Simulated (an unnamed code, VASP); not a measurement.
# One calculation of CdAg, two programs

```
CELL_PARAMETERS angstrom
3.33000 0.00000 0.00000
0.00000 3.33000 0.00000
0.00000 0.00000 3.33000
ATOMIC_POSITIONS crystal
Cd 0.50000 0.50000 0.50000
Ag 0.00000 0.00000 0.00000
```

Alike in both runs: task single point; functional PBE; k mesh 12 × 12 × 12; occupations fermi-dirac, width 0.05 eV; no spin polarisation.

|  | VASP | unnamed code |
| --- | --- | --- |
| version | VASP 6.6.1 | unnamed code |
| potentials or method | VASP PAW PBE potentials, release 64 (Cd, Ag), cutoff 520 eV | all-electron LAPW, scalar-relativistic |

|  | VASP | unnamed code | unnamed code less VASP |
| --- | --- | --- | --- |
| pressure (GPa) | 4.8 | 4.4 | -0.38 |

The unnamed code ran all-electron here, so the differences hold the error of VASP's frozen core and of both bases.
